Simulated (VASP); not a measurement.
# Gap of BiBrO, level by level, part 5 of 6

Aim: the band gap of BiBrO at many levels of theory on one cell, with the cost of each. LASPH is on for some levels and off for others; the table marks which. The start is a cell from a database of measured crystal structures.

VASP 6.6.1, plane waves and PAW; the level of theory is named at each step.

So far, least gap on mesh and path (eV): step 2 (bands, level LDA, k 4×4×2) 2.02; step 6 (bands, level AM05, k 4×4×2) 2.13; step 7 (bands, level LAK, k 4×4×2) 2.82; step 9 (bands, level HSE06, k 4×4×2) 3.06; step 10 (bands, level HSEsol, k 4×4×2) 2.97.

The database entry behind the starting cell differs from later determinations by our own check (0.1 to 0.3 % short, probably kX units), so it need not match the best structure at ambient conditions.

## Step 11: Bands with PBE0, k 4×4×2

This step: PBE0; plane waves and PAW (Bi_d, Br, O) (VASP 6.6.1).

PBE0 keeps a quarter of exact exchange at all ranges; it tends to overshoot small gaps.

File INCAR:

```
SYSTEM = BiBrO
PREC = Accurate
ENCUT = 520
EDIFF = 1E-06
NELM = 100
ISMEAR = 0
SIGMA = 0.02
LREAL = .FALSE.
ALGO = Normal
LHFCALC = .TRUE.
AEXX = 0.25
GGA = PE
LASPH = .TRUE.
NBANDS = 34
PRECFOCK = Fast
HFRCUT = -1
LORBIT = 11
LWAVE = .FALSE.
LCHARG = .FALSE.
KPAR = 4
```

File POSCAR:

```
BiBrO
1.0
    3.9160000000      0.0000000000      0.0000000000
    0.0000000000      3.9160000000      0.0000000000
    0.0000000000      0.0000000000      8.0770000000
Bi Br O
2 2 2
Direct
    0.0000000000      0.5000000000      0.1540000000
    0.5000000000      0.0000000000      0.8460000000
    0.0000000000      0.5000000000      0.6530000000
    0.5000000000      0.0000000000      0.3470000000
    0.0000000000      0.0000000000      0.0000000000
    0.5000000000      0.5000000000      0.0000000000
```

File KPOINTS:

```
Automatic mesh
0
Gamma
4 4 2
0 0 0
```

File KPOINTS_OPT:

```
Line mode
6
Line-mode
Reciprocal
  0.00000000   0.00000000   0.00000000 GAMMA
  0.00000000   0.50000000   0.00000000 X

  0.00000000   0.50000000   0.00000000 X
  0.50000000   0.50000000   0.00000000 M

  0.50000000   0.50000000   0.00000000 M
  0.00000000   0.00000000   0.00000000 GAMMA

  0.00000000   0.00000000   0.00000000 GAMMA
  0.00000000   0.00000000   0.50000000 Z

  0.00000000   0.00000000   0.50000000 Z
  0.00000000   0.50000000   0.50000000 R

  0.00000000   0.50000000   0.50000000 R
  0.50000000   0.50000000   0.50000000 A

  0.50000000   0.50000000   0.50000000 A
  0.00000000   0.00000000   0.50000000 Z

  0.00000000   0.50000000   0.00000000 X
  0.00000000   0.50000000   0.50000000 R

  0.50000000   0.50000000   0.00000000 M
  0.50000000   0.50000000   0.50000000 A
```

Potentials, in the order of the species: Bi_d, Br and O (PBE family, release 64).

Command:

```console
$ mpirun -np 8 vasp_std
```

Numbers of over 12 decimals in the logs are rounded to 6 here.

Output:

```text
[banner, memory and clock lines left out]
running    8 mpi-ranks, on    1 nodes
[...]
[... a notice as in an earlier step ...]

 LDA part: xc-table for (Slater+PW92), standard interpolation
 found WAVECAR, reading the header
 POSCAR, INCAR and KPOINTS ok, starting setup
[...]
HFRCUT set to (new)   9.817455
 reading WAVECAR
 the WAVECAR file was read successfully
 initial charge from wavefunction
 entering main loop
       N       E                     dE             d eps       ncg     rms          rms(c)
DAV:   1    -0.373385637577E+02   -0.37339E+02   -0.13874E+00  1030   0.106E+01    0.167E+00
DAV:   2    -0.373429440410E+02   -0.43803E-02   -0.21528E-01   904   0.329E+00    0.116E+00
DAV:   3    -0.373326052165E+02    0.10339E-01   -0.72286E-02  1138   0.173E+00    0.700E-01
DAV:   4    -0.373315537691E+02    0.10514E-02   -0.86606E-03   856   0.645E-01    0.415E-01
[...]
DAV:   8    -0.373309696011E+02   -0.53134E-05   -0.10934E-04   880   0.566E-02    0.483E-02
DAV:   9    -0.373309642262E+02    0.53749E-05   -0.10299E-05   908   0.313E-02    0.260E-02
DAV:  10    -0.373309648818E+02   -0.65566E-06   -0.91526E-06   778   0.193E-02
   1 F= -.37330965E+02 E0= -.37330965E+02  d E =-.566162E-21
 Start KPOINTS_OPT (optional k-point list driver)
k-point batch [1-12\54]
       N       E                     dE             ncg
DAV:   1     0.291486368188E+04   -0.11657E+05      816
DAV:   2    -0.487885741561E+04   -0.77937E+04      840
DAV:   3    -0.622614664094E+04   -0.13473E+04      936
DAV:   4    -0.634993506682E+04   -0.12379E+03      922
[...]
DAV:   8    -0.635463597259E+04   -0.11903E-03      994
DAV:   9    -0.635463597552E+04   -0.29302E-05      672
DAV:  10    -0.635463597566E+04   -0.13934E-06      656
[...]
k-point batch [49-54\54]
       N       E                     dE             ncg
DAV:   1     0.104620725952E+05   -0.10793E+05      408
DAV:   2     0.654741748609E+04   -0.39147E+04      448
DAV:   3     0.596314272080E+04   -0.58427E+03      480
DAV:   4     0.592556616457E+04   -0.37577E+02      464
DAV:   5     0.592430791500E+04   -0.12582E+01      546
DAV:   6     0.592427363191E+04   -0.34283E-01      546
DAV:   7     0.592427277240E+04   -0.85951E-03      564
DAV:   8     0.592427275818E+04   -0.14221E-04      516
DAV:   9     0.592427275798E+04   -0.20314E-06      332
```

The job ended after 17 min (8 MPI ranks of Intel Xeon Platinum 8259CL at 2.50GHz (Skylake/Cascade Lake), shared host; peak memory 2.3 GiB).

Parts of OUTCAR (step 11):

```text
 POSITION                                       TOTAL-FORCE (eV/Angst)
 -----------------------------------------------------------------------------------
      0.00000      1.95800      1.24386        -0.000000      0.000000     -0.062204
      1.95800      0.00000      6.83314        -0.000000      0.000000      0.062204
      0.00000      1.95800      5.27428         0.000000     -0.000000      0.145300
      1.95800      0.00000      2.80272        -0.000000      0.000000     -0.145300
      0.00000      0.00000      0.00000         0.000000      0.000000     -0.000000
      1.95800      1.95800      0.00000        -0.000000     -0.000000     -0.000000
 -----------------------------------------------------------------------------------
    total drift:                                0.000014      0.000014      0.000001

  FREE ENERGIE OF THE ION-ELECTRON SYSTEM (eV)
  ---------------------------------------------------
  free  energy   TOTEN  =       -37.3309648818 eV

  energy  without entropy=      -37.3309648818  energy(sigma->0) =      -37.33096488

[... 2 parts as in an earlier step ...]

[... 1 further part left out ...]
[key lines of the parts left out:]
E-fermi :   3.2428
```

The k-mesh is coarse for unscreened exact exchange, which converges slowly with it.

The electronic bands at the labelled points (eV, zero at the valence-band top; v1 is the highest filled band, c1 the lowest empty one):

| point | v4 | v3 | v2 | v1 | c1 | c2 | c3 | c4 |
| --- | --- | --- | --- | --- | --- | --- | --- | --- |
| Γ | -1.29 | -0.98 | -0.98 | -0.78 | 3.96 | 4.90 | 6.71 | 6.71 |
| 0.40 of the way | -0.87 | -0.74 | -0.55 | -0.36 | 5.17 | 5.58 | 6.02 | 6.52 |
| X | -0.74 | -0.74 | -0.19 | -0.19 | 6.03 | 6.03 | 6.62 | 6.62 |
| 0.60 of the way | -1.29 | -1.29 | -1.16 | -1.16 | 5.48 | 5.48 | 6.80 | 6.80 |
| M | -1.42 | -1.42 | -1.01 | -1.01 | 4.96 | 4.96 | 6.91 | 6.91 |
| 0.60 of the way | -1.05 | -0.56 | -0.40 | -0.15 | 5.13 | 6.05 | 6.08 | 7.09 |
| Γ | -1.29 | -0.98 | -0.98 | -0.78 | 3.96 | 4.90 | 6.71 | 6.71 |
| 0.40 of the way | -1.36 | -0.84 | -0.84 | -0.59 | 3.86 | 4.64 | 6.65 | 6.65 |
| Z | -1.24 | -0.66 | -0.66 | -0.25 | 3.72 | 4.13 | 6.53 | 6.53 |
| 0.40 of the way | -1.32 | -0.62 | -0.53 | -0.42 | 4.87 | 5.25 | 6.54 | 6.59 |
| R | -0.74 | -0.74 | -0.16 | -0.16 | 5.84 | 5.84 | 6.68 | 6.68 |
| 0.40 of the way | -1.18 | -1.18 | -0.45 | -0.45 | 5.30 | 5.30 | 7.06 | 7.06 |
| A | -1.49 | -1.49 | -1.39 | -1.39 | 5.69 | 5.69 | 7.17 | 7.17 |
| 0.40 of the way | -1.61 | -1.48 | -0.71 | -0.36 | 4.52 | 6.37 | 6.65 | 7.36 |
| Z | -1.24 | -0.66 | -0.66 | -0.25 | 3.72 | 4.13 | 6.53 | 6.53 |
| jump to X | -0.74 | -0.74 | -0.19 | -0.19 | 6.03 | 6.03 | 6.62 | 6.62 |
| 0.60 of the way | -0.74 | -0.74 | -0.17 | -0.17 | 5.90 | 5.90 | 6.66 | 6.66 |
| R | -0.74 | -0.74 | -0.16 | -0.16 | 5.84 | 5.84 | 6.68 | 6.68 |
| jump to M | -1.42 | -1.42 | -1.01 | -1.01 | 4.96 | 4.96 | 6.91 | 6.91 |
| 0.40 of the way | -1.49 | -1.49 | -1.13 | -1.13 | 5.18 | 5.18 | 7.00 | 7.00 |
| A | -1.49 | -1.49 | -1.39 | -1.39 | 5.69 | 5.69 | 7.17 | 7.17 |

Of the projections kept (Bi, Br, O), the largest for each band there; the rest of the weight can lie on other orbitals:

| point | v4 | v3 | v2 | v1 | c1 | c2 | c3 | c4 |
| --- | --- | --- | --- | --- | --- | --- | --- | --- |
| Γ | Br 0.91 | Br 0.88 | Br 0.88 | Br 0.79 | Bi 0.79 | Bi 0.72 | Bi 0.74 | Bi 0.74 |
| X | Br 0.98 | Br 0.98 | Br 0.49 | Br 0.49 | Bi 0.55 | Bi 0.55 | Bi 0.79 | Bi 0.79 |
| M | Br 0.70 | Br 0.70 | Br 0.82 | Br 0.82 | Bi 0.68 | Bi 0.68 | Bi 0.67 | Bi 0.67 |
| Γ | Br 0.91 | Br 0.88 | Br 0.88 | Br 0.79 | Bi 0.79 | Bi 0.72 | Bi 0.74 | Bi 0.74 |
| Z | O 0.69 | Br 0.91 | Br 0.91 | Br 0.87 | Bi 0.78 | Bi 0.86 | Bi 0.78 | Bi 0.78 |
| R | Br 0.98 | Br 0.98 | Br 0.55 | Br 0.55 | Bi 0.58 | Bi 0.58 | Bi 0.78 | Bi 0.78 |

The gap is 3.72 eV, indirect. Against LDA that is +1.70 eV; this run took 15 times the core time, on fewer points of the path.

## Step 12: Bands with PBEsol + SOC

This step: PBEsol, spin-orbit coupling; plane waves and PAW (Bi_d, Br, O) (VASP 6.6.1).

Spin-orbit coupling needs spinors and the noncollinear program, where each band holds one electron.

File INCAR:

```
SYSTEM = BiBrO
PREC = Accurate
ENCUT = 520
EDIFF = 1E-06
NELM = 100
ISMEAR = 0
SIGMA = 0.02
LREAL = .FALSE.
ALGO = Normal
GGA = PS
LNONCOLLINEAR = .TRUE.
MAGMOM = 0 0 0 0 0 0 0 0 0 0 0 0 0 0 0 0 0 0
NBANDS = 68
GGA_COMPAT = .FALSE.
LASPH = .TRUE.
LSORBIT = .TRUE.
LORBIT = 11
LWAVE = .FALSE.
LCHARG = .FALSE.
KPAR = 4
NCORE = 2
```

POSCAR is that of step 11.

KPOINTS is that of step 11.

KPOINTS_OPT: that of step 11 with these lines changed.

```diff
@@ -1,3 +1,3 @@
 Line mode
-6
+16
 Line-mode
```

Command:

```console
$ mpirun -np 8 vasp_ncl
```

Output:

```text
[... set-up lines as in an earlier step ...]
 entering main loop
       N       E                     dE             d eps       ncg     rms          rms(c)
DAV:   1     0.712460916387E+03    0.71246E+03   -0.26405E+04  1632   0.184E+03
DAV:   2     0.988886028710E+02   -0.61357E+03   -0.59199E+03  1688   0.504E+02
DAV:   3    -0.244590030682E+02   -0.12335E+03   -0.11656E+03  1928   0.227E+02
DAV:   4    -0.339777784084E+02   -0.95188E+01   -0.92687E+01  1912   0.624E+01
[...]
DAV:  12    -0.308044721713E+02   -0.18731E-04   -0.33811E-04  2200   0.167E-01    0.315E-02
DAV:  13    -0.308044678332E+02    0.43381E-05   -0.58785E-05  1984   0.757E-02    0.651E-03
DAV:  14    -0.308044687622E+02   -0.92892E-06   -0.89569E-06  1688   0.178E-02
   1 F= -.30804469E+02 E0= -.30804469E+02  d E =-.557208E-32  mag=    -0.0000    -0.0000    -0.0000
 Start KPOINTS_OPT (optional k-point list driver)
k-point batch [1-12\144]
       N       E                     dE             ncg
DAV:   1     0.394303605978E+04   -0.36443E+03     1632
DAV:   2    -0.336231039888E+04   -0.73053E+04     1688
DAV:   3    -0.481484018315E+04   -0.14525E+04     1920
DAV:   4    -0.493185536042E+04   -0.11702E+03     1920
[...]
DAV:   8    -0.493734417384E+04   -0.10300E-03     2168
DAV:   9    -0.493734417683E+04   -0.29902E-05     1792
DAV:  10    -0.493734417697E+04   -0.13874E-06     1184
[...]
k-point batch [133-144\144]
       N       E                     dE             ncg
DAV:   1     0.366015212281E+04   -0.20098E+05     1632
DAV:   2    -0.367564159081E+04   -0.73358E+04     1728
DAV:   3    -0.499091071678E+04   -0.13153E+04     1944
DAV:   4    -0.508181887216E+04   -0.90908E+02     1880
[...]
DAV:   8    -0.508589677918E+04   -0.69044E-04     2208
DAV:   9    -0.508589678122E+04   -0.20350E-05     1668
DAV:  10    -0.508589678133E+04   -0.11290E-06     1128
```

The job ended after 3.5 min (8 MPI ranks; peak memory 3 GiB; 28 min of CPU time).

OUTCAR, selected parts (step 12):

```text
  Total        0.2176614      0.2176614      0.4821377      0.0000000     -0.0000000      0.0000000
  in kB        2.8155064      2.8155064      6.2365757      0.0000000     -0.0000000      0.0000000
  external PRESSURE =       3.9558628 kB  Pullay stress =       0.0000000 kB

 POSITION                                       TOTAL-FORCE (eV/Angst)
 -----------------------------------------------------------------------------------
      0.00000      1.95800      1.24386         0.000000      0.000000      0.312024
      1.95800      0.00000      6.83314        -0.000000     -0.000000     -0.312024
      0.00000      1.95800      5.27428        -0.000000      0.000000      0.127606
      1.95800      0.00000      2.80272        -0.000000      0.000000     -0.127606
      0.00000      0.00000      0.00000        -0.000000      0.000000      0.000000
      1.95800      1.95800      0.00000        -0.000000     -0.000000      0.000000
 -----------------------------------------------------------------------------------
    total drift:                                0.000000      0.000000      0.000000

  FREE ENERGIE OF THE ION-ELECTRON SYSTEM (eV)
  ---------------------------------------------------
  free  energy   TOTEN  =       -30.8044687622 eV

  energy  without entropy=      -30.8044687622  energy(sigma->0) =      -30.80446876

 magnetization (x)
# of ion       s       p       d       tot
------------------------------------------
    1       -0.000   0.000   0.000  -0.000
    2        0.000   0.000   0.000   0.000
    3        0.000   0.000   0.000   0.000
    4        0.000   0.000   0.000   0.000
    5        0.000   0.000   0.000   0.000
    6        0.000   0.000   0.000   0.000
--------------------------------------------------
tot          0.000   0.000   0.000   0.000

 magnetization (y)
# of ion       s       p       d       tot
------------------------------------------
    1        0.000   0.000   0.000   0.000
    2        0.000   0.000   0.000   0.000
    3        0.000   0.000   0.000   0.000
    4        0.000   0.000   0.000   0.000
    5        0.000   0.000   0.000   0.000
    6       -0.000   0.000   0.000  -0.000
--------------------------------------------------
tot          0.000   0.000   0.000   0.000

 magnetization (z)
# of ion       s       p       d       tot
------------------------------------------
    1        0.000   0.000   0.000   0.000
    2        0.000   0.000   0.000   0.000
    3        0.000   0.000   0.000   0.000
    4        0.000   0.000   0.000   0.000
    5       -0.000   0.000   0.000  -0.000
    6       -0.000  -0.000   0.000  -0.000
--------------------------------------------------
tot          0.000   0.000   0.000   0.000

[... 1 part as in an earlier step ...]

[... 2 further parts left out ...]
[key lines of the parts left out:]
E-fermi :   4.2128
```

LASPH is switched on together with spin-orbit coupling, so the change from the scalar run holds both. VASP adds spin-orbit coupling inside the spheres on scalar-relativistic partial waves, which describe the 6p1/2 states imperfectly, so such gaps can be off by a tenth of an eV or more.

The electronic bands at the labelled points (eV, zero at the valence-band top; v1 is the highest filled band, c1 the lowest empty one):

| point | v4 | v3 | v2 | v1 | c1 | c2 | c3 | c4 |
| --- | --- | --- | --- | --- | --- | --- | --- | --- |
| Γ | -0.67 | -0.67 | -0.62 | -0.62 | 2.01 | 2.01 | 2.56 | 2.56 |
| 0.47 of the way | -0.35 | -0.35 | -0.18 | -0.18 | 2.90 | 2.90 | 3.30 | 3.30 |
| X | -0.16 | -0.16 | -0.16 | -0.16 | 3.51 | 3.51 | 3.51 | 3.51 |
| 0.47 of the way | -0.90 | -0.90 | -0.89 | -0.89 | 3.20 | 3.20 | 3.82 | 3.82 |
| M | -0.82 | -0.82 | -0.82 | -0.82 | 2.95 | 2.95 | 2.95 | 2.95 |
| 0.53 of the way | -0.37 | -0.37 | -0.24 | -0.24 | 2.74 | 2.74 | 3.87 | 3.87 |
| Γ | -0.67 | -0.67 | -0.62 | -0.62 | 2.01 | 2.01 | 2.56 | 2.56 |
| 0.47 of the way | -0.50 | -0.50 | -0.40 | -0.40 | 1.90 | 1.90 | 2.34 | 2.34 |
| Z | -0.37 | -0.37 | -0.14 | -0.14 | 1.84 | 1.84 | 1.95 | 1.95 |
| 0.47 of the way | -0.38 | -0.38 | -0.26 | -0.26 | 2.92 | 2.92 | 3.14 | 3.14 |
| R | -0.12 | -0.12 | -0.12 | -0.12 | 3.42 | 3.42 | 3.42 | 3.42 |
| 0.47 of the way | -0.56 | -0.56 | -0.42 | -0.42 | 2.94 | 2.94 | 3.53 | 3.53 |
| A | -1.14 | -1.14 | -1.14 | -1.14 | 3.51 | 3.51 | 3.51 | 3.51 |
| 0.47 of the way | -0.46 | -0.46 | -0.27 | -0.27 | 2.48 | 2.48 | 4.16 | 4.16 |
| Z | -0.37 | -0.37 | -0.14 | -0.14 | 1.84 | 1.84 | 1.95 | 1.95 |
| jump to X | -0.16 | -0.16 | -0.16 | -0.16 | 3.51 | 3.51 | 3.51 | 3.51 |
| 0.53 of the way | -0.14 | -0.14 | -0.14 | -0.14 | 3.46 | 3.46 | 3.46 | 3.46 |
| R | -0.12 | -0.12 | -0.12 | -0.12 | 3.42 | 3.42 | 3.42 | 3.42 |
| jump to M | -0.82 | -0.82 | -0.82 | -0.82 | 2.95 | 2.95 | 2.95 | 2.95 |
| 0.47 of the way | -0.98 | -0.98 | -0.98 | -0.98 | 3.19 | 3.19 | 3.19 | 3.19 |
| A | -1.14 | -1.14 | -1.14 | -1.14 | 3.51 | 3.51 | 3.51 | 3.51 |

Of the projections kept (Bi, Br, O), the largest for each band there; the rest of the weight can lie on other orbitals:

| point | v4 | v3 | v2 | v1 | c1 | c2 | c3 | c4 |
| --- | --- | --- | --- | --- | --- | --- | --- | --- |
| Γ | Br 0.88 | Br 0.88 | Br 0.84 | Br 0.84 | Bi 0.75 | Bi 0.75 | Bi 0.60 | Bi 0.60 |
| X | Br 0.53 | Br 0.53 | Br 0.53 | Br 0.53 | Bi 0.56 | Bi 0.56 | Bi 0.56 | Bi 0.56 |
| M | Br 0.81 | Br 0.81 | Br 0.81 | Br 0.81 | Bi 0.62 | Bi 0.62 | Bi 0.62 | Bi 0.62 |
| Γ | Br 0.88 | Br 0.88 | Br 0.84 | Br 0.84 | Bi 0.75 | Bi 0.75 | Bi 0.60 | Bi 0.60 |
| Z | Br 0.91 | Br 0.91 | Br 0.88 | Br 0.88 | Bi 0.73 | Bi 0.73 | Bi 0.76 | Bi 0.76 |
| R | Br 0.60 | Br 0.60 | Br 0.60 | Br 0.60 | Bi 0.56 | Bi 0.56 | Bi 0.56 | Bi 0.56 |

The gap is 1.82 eV, indirect. Against PBEsol that is -0.24 eV; this run took 3.2 times the core time.

(Part 5 of 6 ends here.)

[Lines on the potential files, build, host, timing and source positions are cut from VASP's logs without a mark.]

[Logs are printed without paths, hosts, clocks, repeated set-up lines and the standing remarks that a program may print on its own settings, such as how far it seeks lower states.]

[Hosts, paths, dates, database ids (printed as entryN), source tags and the programs' standing remarks are cut or masked in the printed files.]

[A measured line is paired with the nearest computed mode of its activity, which favours agreement.]

[In band tables of VASP the shares of atoms and orbitals are scaled to a sum of 1 inside the atoms' spheres.]
